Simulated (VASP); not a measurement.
# YRh2 (Fd-3m) in VASP: notebook

Runs on YRh2. Level: PBEsol. Tasks: single point, relaxation of cell and atoms.

All numbers are computed with VASP 6.6.1; they aren't measurements. Logs are shortened: lines on timing, memory, paths and dates and some standing lists are left out, and cuts for length are marked.

### Step 1. The cell of the first run

The structure is cubic, space group Fd-3m (No. 227). The conventional cell has a = 7.444 Å, b = 7.444 Å, c = 7.444 Å, α = 90.00°, β = 90.00°, γ = 90.00°. Y (site symmetry -43m) has 12 Rh at 3.09 Å and 4 Y at 3.22 Å within 4.1 Å. Within 3.5 Å of Rh (site symmetry -3m) lie 6 Rh at 2.63 Å and 6 Y at 3.09 Å.

### Step 2. Single point, PBEsol

Contents of INCAR:

```
ALGO     = Normal         # electronic algorithm
EDIFF    = 1E-6           # SCF threshold, eV
ENCUT    = 520            # plane-wave cutoff, eV
GGA      = PS             # functional
ISIF     = 2              # what is computed and relaxed
ISMEAR   = 0              # smearing method
LASPH    = True           # aspherical terms in the spheres
LCHARG   = False          # write CHGCAR
LREAL    = False          # projectors in reciprocal space
LWAVE    = False          # write WAVECAR
NBANDS   = 50             # bands
NELM     = 100            # most SCF steps
PREC     = Accurate       # precision mode
SIGMA    = 0.1            # smearing width, eV
```

Contents of KPOINTS:

```
k-points
0
Gamma
  8 8 8
```

Contents of POSCAR:

```
YRh2
1.0
    0.0000000000      3.7217867441      3.7217867441
    3.7217867441      0.0000000000      3.7217867441
    3.7217867441      3.7217867441      0.0000000000
Y Rh
2 4
Direct
    0.0000000000      0.0000000000      0.0000000000
    0.2500000000      0.2500000000      0.2500000000
    0.6250000000      0.6250000000      0.6250000000
    0.1250000000      0.6250000000      0.6250000000
    0.6250000000      0.6250000000      0.1250000000
    0.6250000000      0.1250000000      0.6250000000
```

Potentials or basis: VASP PAW PBE potentials, release 64 (Y_sv, Rh_pv).

On the command line:

```sh
> cat potpaw_PBE.64/Y_sv/POTCAR potpaw_PBE.64/Rh_pv/POTCAR > POTCAR
> mpirun -np 1 vasp_std > vasp.out
```

OUTCAR:

```text
EDIFF = 1E-6
   ENCUT = 520
   GGA = PS
   ISIF = 2
   ISMEAR = 0
   LASPH = True
   LREAL = False
   NELM = 100
   PREC = Accurate

 ion  position               nearest neighbor table
   1  0.000  0.000  0.000-   3 3.09   3 3.09   3 3.09   4 3.09   5 3.09   6 3.09   6 3.09   4 3.09
                             6 3.09   5 3.09   4 3.09   5 3.09   2 3.22   2 3.22   2 3.22   2 3.22
   2  0.250  0.250  0.250-   4 3.09   5 3.09   6 3.09   3 3.09   3 3.09   3 3.09   4 3.09   4 3.09
                             5 3.09   6 3.09   5 3.09   6 3.09   1 3.22   1 3.22   1 3.22   1 3.22
   3  0.625  0.625  0.625-   4 2.63   5 2.63   6 2.63   5 2.63   6 2.63   4 2.63   1 3.09   2 3.09
                             1 3.09   2 3.09   1 3.09   2 3.09
   4  0.125  0.625  0.625-   3 2.63   5 2.63   6 2.63   3 2.63   5 2.63   6 2.63   1 3.09   2 3.09
                             2 3.09   1 3.09   2 3.09   1 3.09
   5  0.625  0.625  0.125-   3 2.63   3 2.63   4 2.63   6 2.63   6 2.63   4 2.63   1 3.09   2 3.09
                             1 3.09   2 3.09   1 3.09   2 3.09
   6  0.625  0.125  0.625-   3 2.63   5 2.63   3 2.63   4 2.63   5 2.63   4 2.63   1 3.09   2 3.09
                             1 3.09   2 3.09   1 3.09   2 3.09

  LATTYP: Found a face centered cubic cell.
 ALAT       =     7.4435734882

  Lattice vectors:

 A1 = (   0.0000000000,   3.7217867441,   3.7217867441)
 A2 = (   3.7217867441,   0.0000000000,   3.7217867441)
 A3 = (   3.7217867441,   3.7217867441,   0.0000000000)

Analysis of symmetry for initial positions (statically):
=====================================================================
 Subroutine PRICEL returns:
 Original cell was already a primitive cell.

 Routine SETGRP: Setting up the symmetry group for a
 face centered cubic supercell.

 Subroutine GETGRP returns: Found 48 space group operations
 (whereof 24 operations were pure point group operations)
 out of a pool of 48 trial point group operations.

The static configuration has the point symmetry T_d .
 The point group associated with its full space group is O_h .

Analysis of symmetry for dynamics (positions and initial velocities):
=====================================================================
 Subroutine PRICEL returns:
 Original cell was already a primitive cell.

 Routine SETGRP: Setting up the symmetry group for a
 face centered cubic supercell.

 Subroutine GETGRP returns: Found 48 space group operations
 (whereof 24 operations were pure point group operations)
 out of a pool of 48 trial point group operations.

The dynamic configuration has the point symmetry T_d .
 The point group associated with its full space group is O_h .

 Subroutine INISYM returns: Found 48 space group operations
 (whereof 24 operations are pure point group operations),
 and found     1 'primitive' translations

----------------------------------------------------------------------------------------

                                     Primitive cell

  volume of cell :     103.1061

  direct lattice vectors                    reciprocal lattice vectors
     0.000000000  3.721786744  3.721786744    -0.134344076  0.134344076  0.134344076
     3.721786744  0.000000000  3.721786744     0.134344076 -0.134344076  0.134344076
     3.721786744  3.721786744  0.000000000     0.134344076  0.134344076 -0.134344076

  length of vectors
     5.263401290  5.263401290  5.263401290     0.232690765  0.232690765  0.232690765

  position of ions in fractional coordinates (direct lattice)
     0.000000000  0.000000000  0.000000000
     0.250000000  0.250000000  0.250000000
     0.625000000  0.625000000  0.625000000
     0.125000000  0.625000000  0.625000000
     0.625000000  0.625000000  0.125000000
     0.625000000  0.125000000  0.625000000

  ion indices of the primitive-cell ions
   primitive index   ion index
                 1           1
                 2           2
                 3           3
                 4           4
                 5           5
                 6           6

----------------------------------------------------------------------------------------

 KPOINTS: k-points

Automatic generation of k-mesh.
 Grid dimensions read from file:
 generate k-points for:    8    8    8

 Generating k-lattice:

  Cartesian coordinates                     Fractional coordinates (reciprocal lattice)
    -0.016793009  0.016793009  0.016793009     0.125000000  0.000000000  0.000000000
     0.016793009 -0.016793009  0.016793009     0.000000000  0.125000000  0.000000000
     0.016793009  0.016793009 -0.016793009     0.000000000  0.000000000  0.125000000

  Length of vectors
     0.029086346  0.029086346  0.029086346

  Shift w.r.t. Gamma in fractional coordinates (k-lattice)
     0.000000000  0.000000000  0.000000000

 Subroutine IBZKPT returns following result:
 ===========================================

 Found     29 irreducible k-points:

 Following reciprocal coordinates:
            Coordinates               Weight
  0.000000  0.000000  0.000000      1.000000
  0.125000  0.000000  0.000000      8.000000
  0.250000  0.000000  0.000000      8.000000
  0.375000  0.000000  0.000000      8.000000
  0.500000  0.000000  0.000000      4.000000
  0.125000  0.125000  0.000000      6.000000
[... 16 lines left out ...]
  0.500000  0.250000  0.125000     48.000000
 -0.375000  0.250000  0.125000     24.000000
 [... further k-points ...]
   k-points           NKPTS =     29   k-points in BZ     NKDIM =     29   number of bands    NBANDS=     50
   number of dos      NEDOS =    301   number of ions     NIONS =      6
   total plane-waves  NPLWV =  64000
   dimension x,y,z NGX =    40 NGY =   40 NGZ =   40
   dimension x,y,z NGXF=    80 NGYF=   80 NGZF=   80
   ions per type =               2   4
   NGX,Y,Z   is equivalent  to a cutoff of  12.63, 12.63, 12.63 a.u.
   NGXF,Y,Z  is equivalent  to a cutoff of  25.27, 25.27, 25.27 a.u.
 SYSTEM =  unknown system
   PREC   = accura    normal or accurate (medium, high low for compatibility)
   ISTART =      0    job   : 0-new  1-cont  2-samecut
   ICHARG =      2    charge: 1-file 2-atom 10-const
   ISPIN  =      1    spin polarized calculation?
   LNONCOLLINEAR =      F non collinear calculations
   LSORBIT =      F    spin-orbit coupling
   LASPH  =      T    aspherical Exc in radial PAW
   ENCUT  =  520.0 eV  38.22 Ry    6.18 a.u.   9.79  9.79  9.79*2*pi/ulx,y,z
   NELM   =    100;   NELMIN=  2; NELMDL= -5     # of ELM steps
   EDIFF  = 0.1E-05   stopping-criterion for ELM
   LREAL  =      F    real-space projection
   EDIFFG = 0.1E-04   stopping-criterion for IOM
   NSW    =      0    number of steps for IOM
   IBRION =     -1    ionic relax: 0-MD 1-quasi-New 2-CG
   NFREE  =      0    steps in history (QN), initial steepest desc. (CG)
   ISIF   =      2    stress and relaxation
   ISYM   =      2    0-nonsym 1-usesym 2-fastsym
   POTIM  = 0.5000    time-step for ionic-motion
   TEBEG  =    0.0;   TEEND  =   0.0 temperature during run
   PSTRESS=    0.0 pullay stress
   NELECT =      82.0000    total number of electrons
   NUPDOWN=      -1.0000    fix difference up-down
   EMIN   =  10.00;   EMAX   =-10.00  energy-range for DOS
   EFERMI =   0.00;   METHOD = LEGACY
   ISMEAR =     0;   SIGMA  =   0.10  broadening in eV -4-tet -1-fermi 0-gaus
   EFERMI_NEDOS =   21; number of points for ismear=-14 and -15
   IALGO  =     38    algorithm
   IMIX   =      4    mixing-type and parameters
     AMIX     =   0.40;   BMIX     =  1.00
     AMIX_MAG =   1.60;   BMIX_MAG =  1.00
  volume/ion in A,a.u.               =      17.18       115.97
  Fermi-wavevector in a.u.,A,eV,Ry     =   1.516764  2.866268 31.301190  2.300573
  Thomas-Fermi vector in A             =   2.626110
   LORBIT       =      0    0 simple, 1 ext, 2 COOP (PROOUT), +10 PAW based schemes
   GGA     = PS    functional components
   LHFCALC =     F    Hartree Fock is set to
   AEXX    =    0.0000 exact exchange contribution
   IVDW    =     0    specifies the selected vdW correction
   LEPSILON=     F    determine dielectric tensor
   LRPA    =     F    only Hartree local field effects (RPA)
 non-spin polarized calculation
 Gauss-broadening in eV      SIGMA  =   0.10
  energy-cutoff  :      520.00
  volume of cell :      103.11
 maximum number of plane-waves:      2797
   NGX = 19   NGY = 19   NGZ = 19

 number of electron      81.9999978 magnetization

 Free energy of the ion-electron system (eV)
  ---------------------------------------------------
  ext. energy  EPLUGINS =         0.00000000
  ---------------------------------------------------
  free energy    TOTEN  =       -50.58468786 eV

  energy without entropy =      -50.57460573  energy(sigma->0) =      -50.57964680

 E-fermi :   8.2596     XC(G=0): -12.6400

 val. band max:        8.2568309729   @ k =   0.2500   0.2500   0.0000
 cond. band min:       8.3499538369   @ k =  -0.3750   0.3750   0.1250
 fundamental gap:      0.0931228640
 Fermi energy:         8.2596480834

 k-point     1 :       0.0000    0.0000    0.0000
  band No.  band energies     occupation
      1     -38.4568      2.00000
      2     -38.0303      2.00000
      3     -38.0303      2.00000
      4     -38.0303      2.00000
      5     -37.8840      2.00000
      6     -37.8840      2.00000
[... 42 lines left out ...]
     49      10.8096      0.00000
     50      10.8096      0.00000

 k-point     2 :       0.1250    0.0000    0.0000
  band No.  band energies     occupation
      1     -38.4385      2.00000
      2     -38.0269      2.00000
      3     -38.0221      2.00000
      4     -38.0221      2.00000
      5     -37.8797      2.00000
      6     -37.8797      2.00000
[... 42 lines left out ...]
     49      10.7287      0.00000
     50      11.6034      0.00000

 k-point     3 :       0.2500    0.0000    0.0000
  band No.  band energies     occupation
      1     -38.3911      2.00000
      2     -38.0144      2.00000
      3     -38.0024      2.00000
      4     -38.0024      2.00000
      5     -37.8641      2.00000
      6     -37.8641      2.00000
[... 42 lines left out ...]
     49      10.7236      0.00000
     50      12.1830      0.00000

 k-point     4 :       0.3750    0.0000    0.0000
  band No.  band energies     occupation
      1     -38.3380      2.00000
      2     -37.9860      2.00000
      3     -37.9840      2.00000
      4     -37.9840      2.00000
      5     -37.8305      2.00000
      6     -37.8305      2.00000
[... 999 lines left out ...]
 k-point    23 :       0.5000    0.2500    0.1250
  band No.  band energies     occupation
      1     -38.2918      2.00000
      2     -38.0414      2.00000
      3     -37.9499      2.00000
      4     -37.9440      2.00000
      5     -37.8494      2.00000
      6     -37.8250      2.00000
[... 42 lines left out ...]
     49      11.0276      0.00000
     50      12.4719      0.00000

 k-point    24 :      -0.3750    0.2500    0.1250
  band No.  band energies     occupation
      1     -38.2641      2.00000
      2     -38.0424      2.00000
      3     -37.9411      2.00000
      4     -37.9322      2.00000
      5     -37.8626      2.00000
      6     -37.8009      2.00000
[... 42 lines left out ...]
     49      11.3986      0.00000
     50      11.8309      0.00000

 [... further k-points ...]

------------------------ aborting loop because EDIFF is reached ----------------------------------------

  FORCE on cell =-STRESS in cart. coord.  units (eV):
  Direction    XX          YY          ZZ          XY          YZ          ZX
  --------------------------------------------------------------------------------------
  -------------------------------------------------------------------------------------
  Total       -0.0843553     -0.0843553     -0.0843553      0.0000000      0.0000000      0.0000000
  in kB       -1.3108062     -1.3108062     -1.3108062      0.0000000      0.0000000      0.0000000
  external PRESSURE =      -1.3108062 kB  Pullay stress =       0.0000000 kB

 VOLUME and BASIS-vectors are now :
 -----------------------------------------------------------------------------
  energy-cutoff  :      520.00
  volume of cell :      103.11
      direct lattice vectors                 reciprocal lattice vectors
     0.000000000  3.721786744  3.721786744    -0.134344076  0.134344076  0.134344076
     3.721786744  0.000000000  3.721786744     0.134344076 -0.134344076  0.134344076
     3.721786744  3.721786744  0.000000000     0.134344076  0.134344076 -0.134344076

 POSITION                                       TOTAL-FORCE (eV/Angst)
 -----------------------------------------------------------------------------------
      0.00000      0.00000      0.00000         0.000000      0.000000      0.000000
      1.86089      1.86089      1.86089        -0.000000     -0.000000     -0.000000
      4.65223      4.65223      4.65223         0.000000      0.000000     -0.000000
      4.65223      2.79134      2.79134         0.000000      0.000000     -0.000000
      2.79134      2.79134      4.65223         0.000000      0.000000     -0.000000
      2.79134      4.65223      2.79134         0.000000      0.000000     -0.000000
 -----------------------------------------------------------------------------------
    total drift:                                0.000000      0.000000      0.000000

  FREE ENERGIE OF THE ION-ELECTRON SYSTEM (eV)
  ---------------------------------------------------
  free  energy   TOTEN  =       -50.5846878621 eV

  energy  without entropy=      -50.5746057285  energy(sigma->0) =      -50.57964680
```

Wall time 2 min (1 thread of Intel Xeon Platinum 8488C (Sapphire Rapids), shared host); peak memory 0.31 GiB.

Results:

* Free energy: -50.5847 eV
* Pressure: -0.1 GPa
* Band gap on the k mesh: zero (bands 41 and 42 overlap by 1.08 eV)

Caveat: the PAW data sets were made with another functional, which shifts forces and pressure a little.

### Step 3. Relaxation of cell and atoms, PBEsol

This run uses another cell than the first one, of 17.91 Å³/atom.

Contents of INCAR:

```
SYSTEM = YRh2
ALGO = Normal ; EDIFF = 1E-7
EDIFFG = -0.005 ; ENCUT = 600
GGA = PS ; IBRION = 2
ISIF = 3 ; ISMEAR = 0
LASPH = .TRUE. ; LCHARG = .FALSE.
LREAL = .FALSE. ; LWAVE = .FALSE.
NELM = 100 ; NSW = 70
PREC = Accurate ; SIGMA = 0.1
```

Contents of KPOINTS:

```
k-points
0
G
  8 8 8
  0 0 0
```

Edit POSCAR of step 2 so:

```diff
@@ -2,5 +2,5 @@
 1.0
-    0.0000000000      3.7217867441      3.7217867441
-    3.7217867441      0.0000000000      3.7217867441
-    3.7217867441      3.7217867441      0.0000000000
+    0.0000000000      3.7731378850      3.7731378850
+    3.7731378850      0.0000000000      3.7731378850
+    3.7731378850      3.7731378850      0.0000000000
 Y Rh
```

Potentials or basis: VASP PAW PBE potentials, release 64 (Y_sv, Rh_pv).

On the command line:

```sh
> cat potpaw_PBE.64/Y_sv/POTCAR potpaw_PBE.64/Rh_pv/POTCAR > POTCAR
> mpirun -np 1 vasp_std > vasp.out
```

OUTCAR:

```text
SYSTEM = YRh2
   EDIFF = 1E-7
   EDIFFG = -0.005
   ENCUT = 600
   GGA = PS
   IBRION = 2
   ISIF = 3
   ISMEAR = 0
   LASPH = .TRUE.
   LREAL = .FALSE.
   NELM = 100
   NSW = 70
   PREC = Accurate

 ion  position               nearest neighbor table
   1  0.000  0.000  0.000-   3 3.13   5 3.13   6 3.13   3 3.13   4 3.13   5 3.13   3 3.13   4 3.13
                             6 3.13   4 3.13   5 3.13   6 3.13   2 3.27   2 3.27   2 3.27   2 3.27
   2  0.250  0.250  0.250-   4 3.13   5 3.13   6 3.13   3 3.13   4 3.13   6 3.13   3 3.13   4 3.13
                             5 3.13   3 3.13   5 3.13   6 3.13   1 3.27   1 3.27   1 3.27   1 3.27
   3  0.625  0.625  0.625-   4 2.67   5 2.67   6 2.67   5 2.67   6 2.67   4 2.67   1 3.13   2 3.13
                             1 3.13   2 3.13   1 3.13   2 3.13
   4  0.125  0.625  0.625-   3 2.67   5 2.67   6 2.67   3 2.67   5 2.67   6 2.67   2 3.13   1 3.13
                             1 3.13   2 3.13   2 3.13   1 3.13
   5  0.625  0.625  0.125-   3 2.67   3 2.67   4 2.67   6 2.67   6 2.67   4 2.67   1 3.13   2 3.13
                             1 3.13   2 3.13   1 3.13   2 3.13
[... 331 lines left out ...]
 cond. band min:       8.3616794119   @ k =  -0.3750   0.3750   0.1250
 fundamental gap:      0.0934142972
 Fermi energy:         8.2711248814

 k-point     1 :       0.0000    0.0000    0.0000
  band No.  band energies     occupation
      1     -38.4491      2.00000
      2     -38.0215      2.00000
      3     -38.0215      2.00000
      4     -38.0215      2.00000
      5     -37.8749      2.00000
      6     -37.8749      2.00000
[... 1237 lines left out ...]
     48      10.8932      0.00000
     49      11.4124      0.00000

 [... further k-points ...]

------------------------ aborting loop because EDIFF is reached ----------------------------------------

  FORCE on cell =-STRESS in cart. coord.  units (eV):
  Direction    XX          YY          ZZ          XY          YZ          ZX
  --------------------------------------------------------------------------------------
  -------------------------------------------------------------------------------------
  Total        0.0028849      0.0028849      0.0028849     -0.0000000      0.0000000      0.0000000
  in kB        0.0448722      0.0448722      0.0448722     -0.0000000      0.0000000      0.0000000
  external PRESSURE =       0.0448722 kB  Pullay stress =       0.0000000 kB
[... 21 lines left out ...]
  FREE ENERGIE OF THE ION-ELECTRON SYSTEM (eV)
  ---------------------------------------------------
  free  energy   TOTEN  =       -50.5889423463 eV

  energy  without entropy=      -50.5788809284  energy(sigma->0) =      -50.58391164

 reached required accuracy - stopping structural energy minimisation
```

It took 12 min on 1 thread of Intel Xeon Platinum 8488C (Sapphire Rapids), shared host; peak memory 0.44 GiB.

Results:

```
Free energy                           : -50.5889 eV
Relaxed volume                        : 17.17 Å³/atom
Relaxed cell                          : a = 5.262 Å, b = 5.262 Å, c = 5.262 Å, α = 60.00°, β = 60.00°, γ = 60.00°
Space group after relaxing (to 0.1 Å) : Fd-3m (No. 227)
Energy gained by relaxing             : 15.8 meV/atom
Ionic steps                           : 4
Pressure after relaxing               : 0.0 GPa
Band gap on the k mesh                : zero (bands 41 and 42 overlap by 1.08 eV)
```

Step by step:
```
step  energy change (eV)  largest force (eV/Å)  pressure (GPa)  volume (Å³)
   1              0.0000                0.0000           -6.62       107.43
   2              0.1707                0.0000           13.58        96.33
   3             -0.0950                0.0000           -0.14       103.09
   4             -0.0951                0.0000            0.00       103.01
```

Final structure:
```
CELL_PARAMETERS angstrom
0.00000 3.72059 3.72059
3.72059 0.00000 3.72059
3.72059 3.72059 0.00000
ATOMIC_POSITIONS crystal
Y 0.00000 0.00000 0.00000
Y 0.25000 0.25000 0.25000
Rh 0.62500 0.62500 0.62500
Rh 0.12500 0.62500 0.62500
Rh 0.62500 0.62500 0.12500
Rh 0.62500 0.12500 0.62500
```

Levels at points of the mesh, in eV from the Fermi level:
```csv
k point,band 37,band 38,band 39,band 40,band 41,band 42,band 43,band 44,band 45,band 46
"(0.00, 0.00, 0.00)",-0.72,-0.72,-0.50,-0.50,0.46,0.46,0.46,1.49,1.49,1.49
"(0.50, 0.00, 0.00)",-0.85,-0.84,-0.84,-0.43,-0.43,1.18,1.18,1.49,1.74,1.85
"(0.50, 0.50, 0.00)",-1.88,-1.88,-0.68,-0.68,-0.62,-0.62,0.62,0.62,2.31,2.31
```

Caveat: the PAW data sets were made with another functional, which shifts forces and pressure a little.

The gap in the log of VASP goes by the Fermi energy; the results here count the filled bands.